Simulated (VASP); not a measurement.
# CaMn2As2 (P-3m1) in VASP: a series of runs

The runs below take CaMn2As2 through single point, with PBEsol.

Program: VASP 6.6.1. These are calculated values, not measurements. Logs are shortened: lines on timing, memory, paths and dates and some standing lists are left out, and cuts for length are marked.

### 1 The cell of the first run

Symmetry: P-3m1, No. 164, trigonal system. The conventional cell has a = 3.946 Å, b = 3.946 Å, c = 6.901 Å, α = 90.00°, β = 90.00°, γ = 120.00°. Within 4.0 Å of Ca (site symmetry -3m) lie 6 As at 2.95 Å and 6 Mn at 3.50 Å and 6 Ca at 3.95 Å. Mn (site symmetry 3m) has 4 As at 2.38 to 2.41 Å and 3 Mn at 2.78 Å within 3.1 Å. Within 3.1 Å of As (site symmetry 3m) lie 4 Mn at 2.38 to 2.41 Å and 3 Ca at 2.95 Å.

### 2 Single point, PBEsol, collinear spin, ferromagnetic start

Contents of INCAR:

```
PREC = Accurate
ENCUT = 520
EDIFF = 1E-6
ISMEAR = -1
SIGMA = 0.1
LREAL = False
LASPH = True
NELM = 150
ALGO = Normal
ISIF = 2
LWAVE = False
LCHARG = False
ISPIN = 2
MAGMOM = 0 4 4 0 0
LORBIT = 11
LMAXMIX = 4
GGA = PS
NBANDS = 35
```

Contents of KPOINTS:

```
Automatic mesh
0
Gamma
  8 8 4
```

Contents of POSCAR:

```
CaMn2As2
1.0
    3.9462727508      0.0000000000      0.0000000000
   -1.9731363754      3.4175721252      0.0000000000
    0.0000000000      0.0000000000      6.9009891534
Ca Mn As
1 2 2
Direct
    0.0000000000      0.0000000000      0.0000000000
    0.3333333333      0.6666666667      0.6158690000
    0.6666666667      0.3333333333      0.3841310000
    0.6666666667      0.3333333333      0.7290990000
    0.3333333333      0.6666666667      0.2709010000
```

Potentials or basis: VASP PAW PBE potentials, release 64 (Ca_sv, Mn_pv, As).

Command:

```
$ cat potpaw_PBE.64/Ca_sv/POTCAR potpaw_PBE.64/Mn_pv/POTCAR potpaw_PBE.64/As/POTCAR > POTCAR
$ mpirun -np 1 vasp_std > vasp.out
```

OUTCAR:

```text
PREC = Accurate
   ENCUT = 520
   EDIFF = 1E-6
   ISMEAR = -1
   LREAL = False
   LASPH = True
   NELM = 150
   ISIF = 2
   ISPIN = 2
   LORBIT = 11
   GGA = PS

 ion  position               nearest neighbor table
   1  0.000  0.000  0.000-   5 2.95   4 2.95   5 2.95   4 2.95   4 2.95   5 2.95
   2  0.333  0.667  0.616-   5 2.38   4 2.41   4 2.41   4 2.41   3 2.78   3 2.78   3 2.78
   3  0.667  0.333  0.384-   4 2.38   5 2.41   5 2.41   5 2.41   2 2.78   2 2.78   2 2.78
   4  0.667  0.333  0.729-   3 2.38   2 2.41   2 2.41   2 2.41   1 2.95   1 2.95   1 2.95
   5  0.333  0.667  0.271-   2 2.38   3 2.41   3 2.41   3 2.41   1 2.95   1 2.95   1 2.95

  LATTYP: Found a hexagonal cell.
 ALAT       =     3.9462727508
 C/A-ratio  =     1.7487359818

  Lattice vectors:

 A1 = (   3.9462727508,   0.0000000000,   0.0000000000)
 A2 = (  -1.9731363754,   3.4175721252,   0.0000000000)
 A3 = (   0.0000000000,   0.0000000000,   6.9009891534)

Analysis of symmetry for initial positions (statically):
=====================================================================
 Subroutine PRICEL returns:
 Original cell was already a primitive cell.

 Routine SETGRP: Setting up the symmetry group for a
 hexagonal supercell.

 Subroutine GETGRP returns: Found 12 space group operations
 (whereof 12 operations were pure point group operations)
 out of a pool of 24 trial point group operations.

The static configuration has the point symmetry D_3d.

Analysis of symmetry for dynamics (positions and initial velocities):
=====================================================================
 Subroutine PRICEL returns:
 Original cell was already a primitive cell.

 Routine SETGRP: Setting up the symmetry group for a
 hexagonal supercell.

 Subroutine GETGRP returns: Found 12 space group operations
 (whereof 12 operations were pure point group operations)
 out of a pool of 24 trial point group operations.

The dynamic configuration has the point symmetry D_3d.

Analysis of structural, dynamic, and magnetic symmetry:
=====================================================================
 Subroutine PRICEL returns:
 Original cell was already a primitive cell.

 Routine SETGRP: Setting up the symmetry group for a
 hexagonal supercell.

 Subroutine GETGRP returns: Found 12 space group operations
 (whereof 12 operations were pure point group operations)
 out of a pool of 24 trial point group operations.

The overall configuration has the point symmetry D_3d.

 Subroutine INISYM returns: Found 12 space group operations
 (whereof 12 operations are pure point group operations),
 and found     1 'primitive' translations

----------------------------------------------------------------------------------------

                                     Primitive cell

  volume of cell :      93.0714

  direct lattice vectors                    reciprocal lattice vectors
     3.946272751  0.000000000  0.000000000     0.253403671  0.146302691  0.000000000
    -1.973136375  3.417572125  0.000000000     0.000000000  0.292605383  0.000000000
     0.000000000  0.000000000  6.900989153     0.000000000  0.000000000  0.144906763

  length of vectors
     3.946272751  3.946272467  6.900989153     0.292605362  0.292605383  0.144906763

  position of ions in fractional coordinates (direct lattice)
     0.000000000  0.000000000  0.000000000
     0.333333333  0.666666667  0.615869000
     0.666666667  0.333333333  0.384131000
     0.666666667  0.333333333  0.729099000
     0.333333333  0.666666667  0.270901000

  ion indices of the primitive-cell ions
   primitive index   ion index
                 1           1
                 2           2
                 3           3
                 4           4
                 5           5

----------------------------------------------------------------------------------------

 KPOINTS: Automatic mesh

Automatic generation of k-mesh.
 Grid dimensions read from file:
 generate k-points for:    8    8    4

 Generating k-lattice:

  Cartesian coordinates                     Fractional coordinates (reciprocal lattice)
     0.031675459  0.018287836  0.000000000     0.125000000 -0.000000000  0.000000000
     0.000000000  0.036575673  0.000000000     0.000000000  0.125000000  0.000000000
     0.000000000  0.000000000  0.036226691     0.000000000  0.000000000  0.250000000

  Length of vectors
     0.036575670  0.036575673  0.036226691

  Shift w.r.t. Gamma in fractional coordinates (k-lattice)
     0.000000000  0.000000000  0.000000000

 Subroutine IBZKPT returns following result:
 ===========================================

 Found     35 irreducible k-points:

 Following reciprocal coordinates:
            Coordinates               Weight
  0.000000  0.000000  0.000000      1.000000
  0.125000 -0.000000  0.000000      6.000000
  0.250000 -0.000000  0.000000      6.000000
  0.375000 -0.000000  0.000000      6.000000
  0.500000 -0.000000  0.000000      3.000000
  0.125000  0.125000  0.000000      6.000000
[... 16 lines left out ...]
 -0.125000  0.500000  0.250000     12.000000
  0.250000  0.250000  0.250000     12.000000
 [... further k-points ...]
   k-points           NKPTS =     35   k-points in BZ     NKDIM =     35   number of bands    NBANDS=     35
   number of dos      NEDOS =    301   number of ions     NIONS =      5
   total plane-waves  NPLWV =  48600
   dimension x,y,z NGX =    30 NGY =   30 NGZ =   54
   dimension x,y,z NGXF=    60 NGYF=   60 NGZF=  108
   ions per type =               1   2   2
   NGX,Y,Z   is equivalent  to a cutoff of  12.64, 12.64, 13.01 a.u.
   NGXF,Y,Z  is equivalent  to a cutoff of  25.28, 25.28, 26.02 a.u.
 SYSTEM =  unknown system
   PREC   = accura    normal or accurate (medium, high low for compatibility)
   ISTART =      0    job   : 0-new  1-cont  2-samecut
   ICHARG =      2    charge: 1-file 2-atom 10-const
   ISPIN  =      2    spin polarized calculation?
   LNONCOLLINEAR =      F non collinear calculations
   LSORBIT =      F    spin-orbit coupling
   LASPH  =      T    aspherical Exc in radial PAW
   ENCUT  =  520.0 eV  38.22 Ry    6.18 a.u.   7.34  7.34 12.83*2*pi/ulx,y,z
   NELM   =    150;   NELMIN=  2; NELMDL= -5     # of ELM steps
   EDIFF  = 0.1E-05   stopping-criterion for ELM
   LREAL  =      F    real-space projection
[... 7 lines left out ...]
   TEBEG  =    0.0;   TEEND  =   0.0 temperature during run
   PSTRESS=    0.0 pullay stress
   NELECT =      46.0000    total number of electrons
   NUPDOWN=      -1.0000    fix difference up-down
   EMIN   =  10.00;   EMAX   =-10.00  energy-range for DOS
   EFERMI =   0.00;   METHOD = LEGACY
   ISMEAR =    -1;   SIGMA  =   0.10  broadening in eV -4-tet -1-fermi 0-gaus
   EFERMI_NEDOS =   21; number of points for ismear=-14 and -15
   IALGO  =     38    algorithm
   IMIX   =      4    mixing-type and parameters
     AMIX     =   0.40;   BMIX     =  1.00
     AMIX_MAG =   1.60;   BMIX_MAG =  1.00
  volume/ion in A,a.u.               =      18.61       125.62
  Fermi-wavevector in a.u.,A,eV,Ry     =   1.294361  2.445987 22.794796  1.675370
  Thomas-Fermi vector in A             =   2.425949
   LORBIT       =     11    0 simple, 1 ext, 2 COOP (PROOUT), +10 PAW based schemes
   GGA     = PS    functional components
   LHFCALC =     F    Hartree Fock is set to
   AEXX    =    0.0000 exact exchange contribution
   IVDW    =     0    specifies the selected vdW correction
   LEPSILON=     F    determine dielectric tensor
   LRPA    =     F    only Hartree local field effects (RPA)
 spin polarized calculation
  energy-cutoff  :      520.00
  volume of cell :       93.07
 maximum number of plane-waves:      2527
 NGX is ok and might be reduce to    30
   NGX = 15   NGY = 15   NGZ = 25

 number of electron      45.9999987 magnetization       4.7584045

 Free energy of the ion-electron system (eV)
  ---------------------------------------------------
  ext. energy  EPLUGINS =         0.00000000
  ---------------------------------------------------
  free energy    TOTEN  =       -34.05258807 eV

  energy without entropy =      -33.93466248  energy(sigma->0) =      -33.99362527

 E-fermi :   5.6001     XC(G=0): -10.7505

 val. band max:        5.5955413287   @ k =  -0.1250   0.5000   0.2500
 cond. band min:       5.6020955746   @ k =   0.3750  -0.0000   0.2500
 fundamental gap:      0.0065542459
 Fermi energy:         5.6000586540

 spin component 1

 k-point     1 :       0.0000    0.0000    0.0000
  band No.  band energies     occupation
      1     -43.3028      1.00000
      2     -43.3028      1.00000
      3     -43.2515      1.00000
      4     -43.2515      1.00000
      5     -43.1410      1.00000
      6     -43.0939      1.00000
[... 27 lines left out ...]
     34       9.9827      0.00000
     35       9.9827      0.00000
[... 843 lines left out ...]
      5     -43.1174      1.00000
      6     -43.1030      1.00000
[... 27 lines left out ...]
     34      11.2093      0.00000
     35      11.8392      0.00000

 [... further k-points ...]

 spin component 2

 k-point     1 :       0.0000    0.0000    0.0000
  band No.  band energies     occupation
      1     -40.8310      1.00000
      2     -40.7787      1.00000
      3     -40.7120      1.00000
      4     -40.7120      1.00000
      5     -40.6541      1.00000
      6     -40.6541      1.00000
[... 27 lines left out ...]
     34      10.4949      0.00000
     35      10.6264      0.00000
[... 843 lines left out ...]
      5     -40.6657      1.00000
      6     -40.6479      1.00000
[... 27 lines left out ...]
     34      11.5276      0.00000
     35      11.9986      0.00000

 [... further k-points ...]
[... 5 lines left out ...]
  --------------------------------------------------------------------------------------
  -------------------------------------------------------------------------------------
  Total       -1.0903024     -1.0903022     -0.7406388      0.0000000      0.0000000      0.0000000
  in kB      -18.7690128    -18.7690092    -12.7497269      0.0000000      0.0000000      0.0000000
  external PRESSURE =     -16.7625830 kB  Pullay stress =       0.0000000 kB

 VOLUME and BASIS-vectors are now :
 -----------------------------------------------------------------------------
  energy-cutoff  :      520.00
  volume of cell :       93.07
      direct lattice vectors                 reciprocal lattice vectors
     3.946272751  0.000000000  0.000000000     0.253403671  0.146302691  0.000000000
    -1.973136375  3.417572125  0.000000000     0.000000000  0.292605383  0.000000000
     0.000000000  0.000000000  6.900989153     0.000000000  0.000000000  0.144906763

 POSITION                                       TOTAL-FORCE (eV/Angst)
 -----------------------------------------------------------------------------------
      0.00000      0.00000      0.00000         0.000000      0.000000      0.000000
     -0.00000      2.27838      4.25011        -0.000000      0.000000     -0.104811
      1.97314      1.13919      2.65088        -0.000000     -0.000000      0.104811
      1.97314      1.13919      5.03150         0.000000      0.000000     -0.133223
     -0.00000      2.27838      1.86948         0.000000     -0.000000      0.133223
 -----------------------------------------------------------------------------------
    total drift:                                0.000000     -0.000000      0.000000

  FREE ENERGIE OF THE ION-ELECTRON SYSTEM (eV)
  ---------------------------------------------------
  free  energy   TOTEN  =       -34.0525880662 eV

  energy  without entropy=      -33.9346624751  energy(sigma->0) =      -33.99362527

 total charge

# of ion       s       p       d       tot
------------------------------------------
    1        2.035   5.851   0.308   8.195
    2        0.307   6.277   5.148  11.732
    3        0.307   6.277   5.148  11.732
    4        1.204   1.635   0.061   2.899
    5        1.204   1.635   0.061   2.899
--------------------------------------------------
tot          5.057  21.674  10.726  37.457

 magnetization (x)

# of ion       s       p       d       tot
------------------------------------------
    1       -0.002  -0.003  -0.001  -0.005
    2        0.021   0.020   2.356   2.397
    3        0.021   0.020   2.356   2.397
    4       -0.004  -0.103   0.010  -0.097
    5       -0.004  -0.103   0.010  -0.097
--------------------------------------------------
tot          0.031  -0.168   4.733   4.595
```

Run time: 3.2 min. Hardware: 1 thread of Oxide Virtual Turin-like, shared host; peak memory 0.33 GiB.

What came out:

* Free energy: -34.0526 eV
* Pressure: -1.7 GPa
* Largest force: 0.133 eV/Å
* Net moment: 4.76 μB per cell
* Site moments: Ca -0.01; Mn +2.40; As -0.10 μB
* Valence electrons inside the program's atomic spheres: Ca 8.20; Mn 11.73; As 2.90

Forces on the atoms (eV/Å):
```
Ca   0.000  0.000  0.000
Mn   0.000  0.000 -0.105
Mn   0.000  0.000  0.105
As   0.000  0.000 -0.133
As   0.000  0.000  0.133
```

Caveat: the PAW data sets were made with another functional, which shifts forces and pressure a little; the run started ferromagnetic, and an antiferromagnetic order may lie lower in energy.

### 3 Single point, PBEsol, collinear spin, ferromagnetic start

This run uses another cell than the first one, of 19.39 Å³/atom.

Contents of INCAR:

```
SYSTEM = CaMn2As2
ALGO     = Normal         ! electronic algorithm
EDIFF    = 1E-6           ! SCF threshold, eV
ENCUT    = 520            ! plane-wave cutoff, eV
GGA      = PS             ! functional
ISIF     = 2              ! what is computed and relaxed
ISMEAR   = -1             ! smearing method
ISPIN    = 2              ! spin polarisation
LASPH    = .TRUE.         ! aspherical terms in the spheres
LCHARG   = .FALSE.        ! write CHGCAR
LMAXMIX  = 4              ! l up to which the mixer works
LORBIT   = 11             ! projections on sites
LREAL    = .FALSE.        ! projectors in reciprocal space
LWAVE    = .FALSE.        ! write WAVECAR
MAGMOM   = 0 4 4 0 0      ! initial moments
NBANDS   = 35             ! bands
NELM     = 150            ! most SCF steps
PREC     = Accurate       ! precision mode
SIGMA    = 0.1            ! smearing width, eV
```

Contents of KPOINTS:

```
k-points
0
G
  8 8 4
  0 0 0
```

Edit POSCAR of step 2 so:

```diff
@@ -2,5 +2,5 @@
 1.0
-    3.9462727508      0.0000000000      0.0000000000
-   -1.9731363754      3.4175721252      0.0000000000
-    0.0000000000      0.0000000000      6.9009891534
+    4.0003380000      0.0000000000      0.0000000000
+   -2.0001690000      3.4643940000      0.0000000000
+    0.0000000000      0.0000000000      6.9955350000
 Ca Mn As
```

Potentials or basis: VASP PAW PBE potentials, release 64 (Ca_sv, Mn_pv, As).

Command:

```
$ cat potpaw_PBE.64/Ca_sv/POTCAR potpaw_PBE.64/Mn_pv/POTCAR potpaw_PBE.64/As/POTCAR > POTCAR
$ mpirun -np 1 vasp_std > vasp.out
```

It took 4.4 min on 1 thread of Oxide Virtual Turin-like, shared host; peak memory 0.34 GiB.

It converged, with:

| Quantity | Value |
| --- | --- |
| Free energy | -33.9808 eV |
| Pressure | -4.2 GPa |
| Largest force | 0.262 eV/Å |
| Net moment | 5.17 μB per cell |
| Site moments | Ca -0.00; Mn +2.58; As -0.10 μB |
| Valence electrons inside the program's atomic spheres | Ca 8.17; Mn 11.68; As 2.87 |

Forces on the atoms (eV/Å):
```
Ca   0.000  0.000  0.000
Mn   0.000  0.000 -0.115
Mn   0.000  0.000  0.115
As   0.000  0.000 -0.262
As   0.000  0.000  0.262
```

Stress tensor (GPa, compression positive):
```
-4.22  0.00  0.00
 0.00 -4.22  0.00
 0.00  0.00 -4.05
```

Levels at points of the mesh, in eV from the Fermi level:
Spin up:
| k point | band 23 | band 24 | band 25 | band 26 | band 27 | band 28 | band 29 | band 30 |
| --- | --- | --- | --- | --- | --- | --- | --- | --- |
| (0.00, 0.00, 0.00) | -1.03 | 0.87 | 0.87 | 1.89 | 1.92 | 2.29 | 2.29 | 2.81 |
| (0.50, 0.00, 0.00) | -1.19 | -1.06 | -0.94 | -0.83 | -0.30 | 1.06 | 2.71 | 4.15 |
| (0.00, 0.00, 0.50) | -1.09 | 0.19 | 1.10 | 1.10 | 1.62 | 1.62 | 3.01 | 3.35 |
| (0.50, 0.00, 0.50) | -1.15 | -1.09 | -1.07 | -0.73 | 0.62 | 1.41 | 2.10 | 3.51 |
Spin down:
| k point | band 16 | band 17 | band 18 | band 19 | band 20 | band 21 | band 22 | band 23 | band 24 | band 25 |
| --- | --- | --- | --- | --- | --- | --- | --- | --- | --- | --- |
| (0.00, 0.00, 0.00) | -2.46 | -2.39 | -2.39 | -0.29 | -0.29 | 1.01 | 1.11 | 1.11 | 2.06 | 2.29 |
| (0.50, 0.00, 0.00) | -2.94 | -2.48 | -2.11 | -0.72 | -0.43 | 0.00 | 0.64 | 0.66 | 0.98 | 1.24 |
| (0.00, 0.00, 0.50) | -2.66 | -2.18 | -2.18 | -0.10 | -0.10 | 0.91 | 0.91 | 1.03 | 1.41 | 1.93 |
| (0.50, 0.00, 0.50) | -2.61 | -2.33 | -2.27 | -0.49 | -0.47 | -0.09 | 0.28 | 0.91 | 1.03 | 1.32 |

Caveat: the cell stands under tension; the PAW data sets were made with another functional, which shifts forces and pressure a little; the run started ferromagnetic, and an antiferromagnetic order may lie lower in energy.
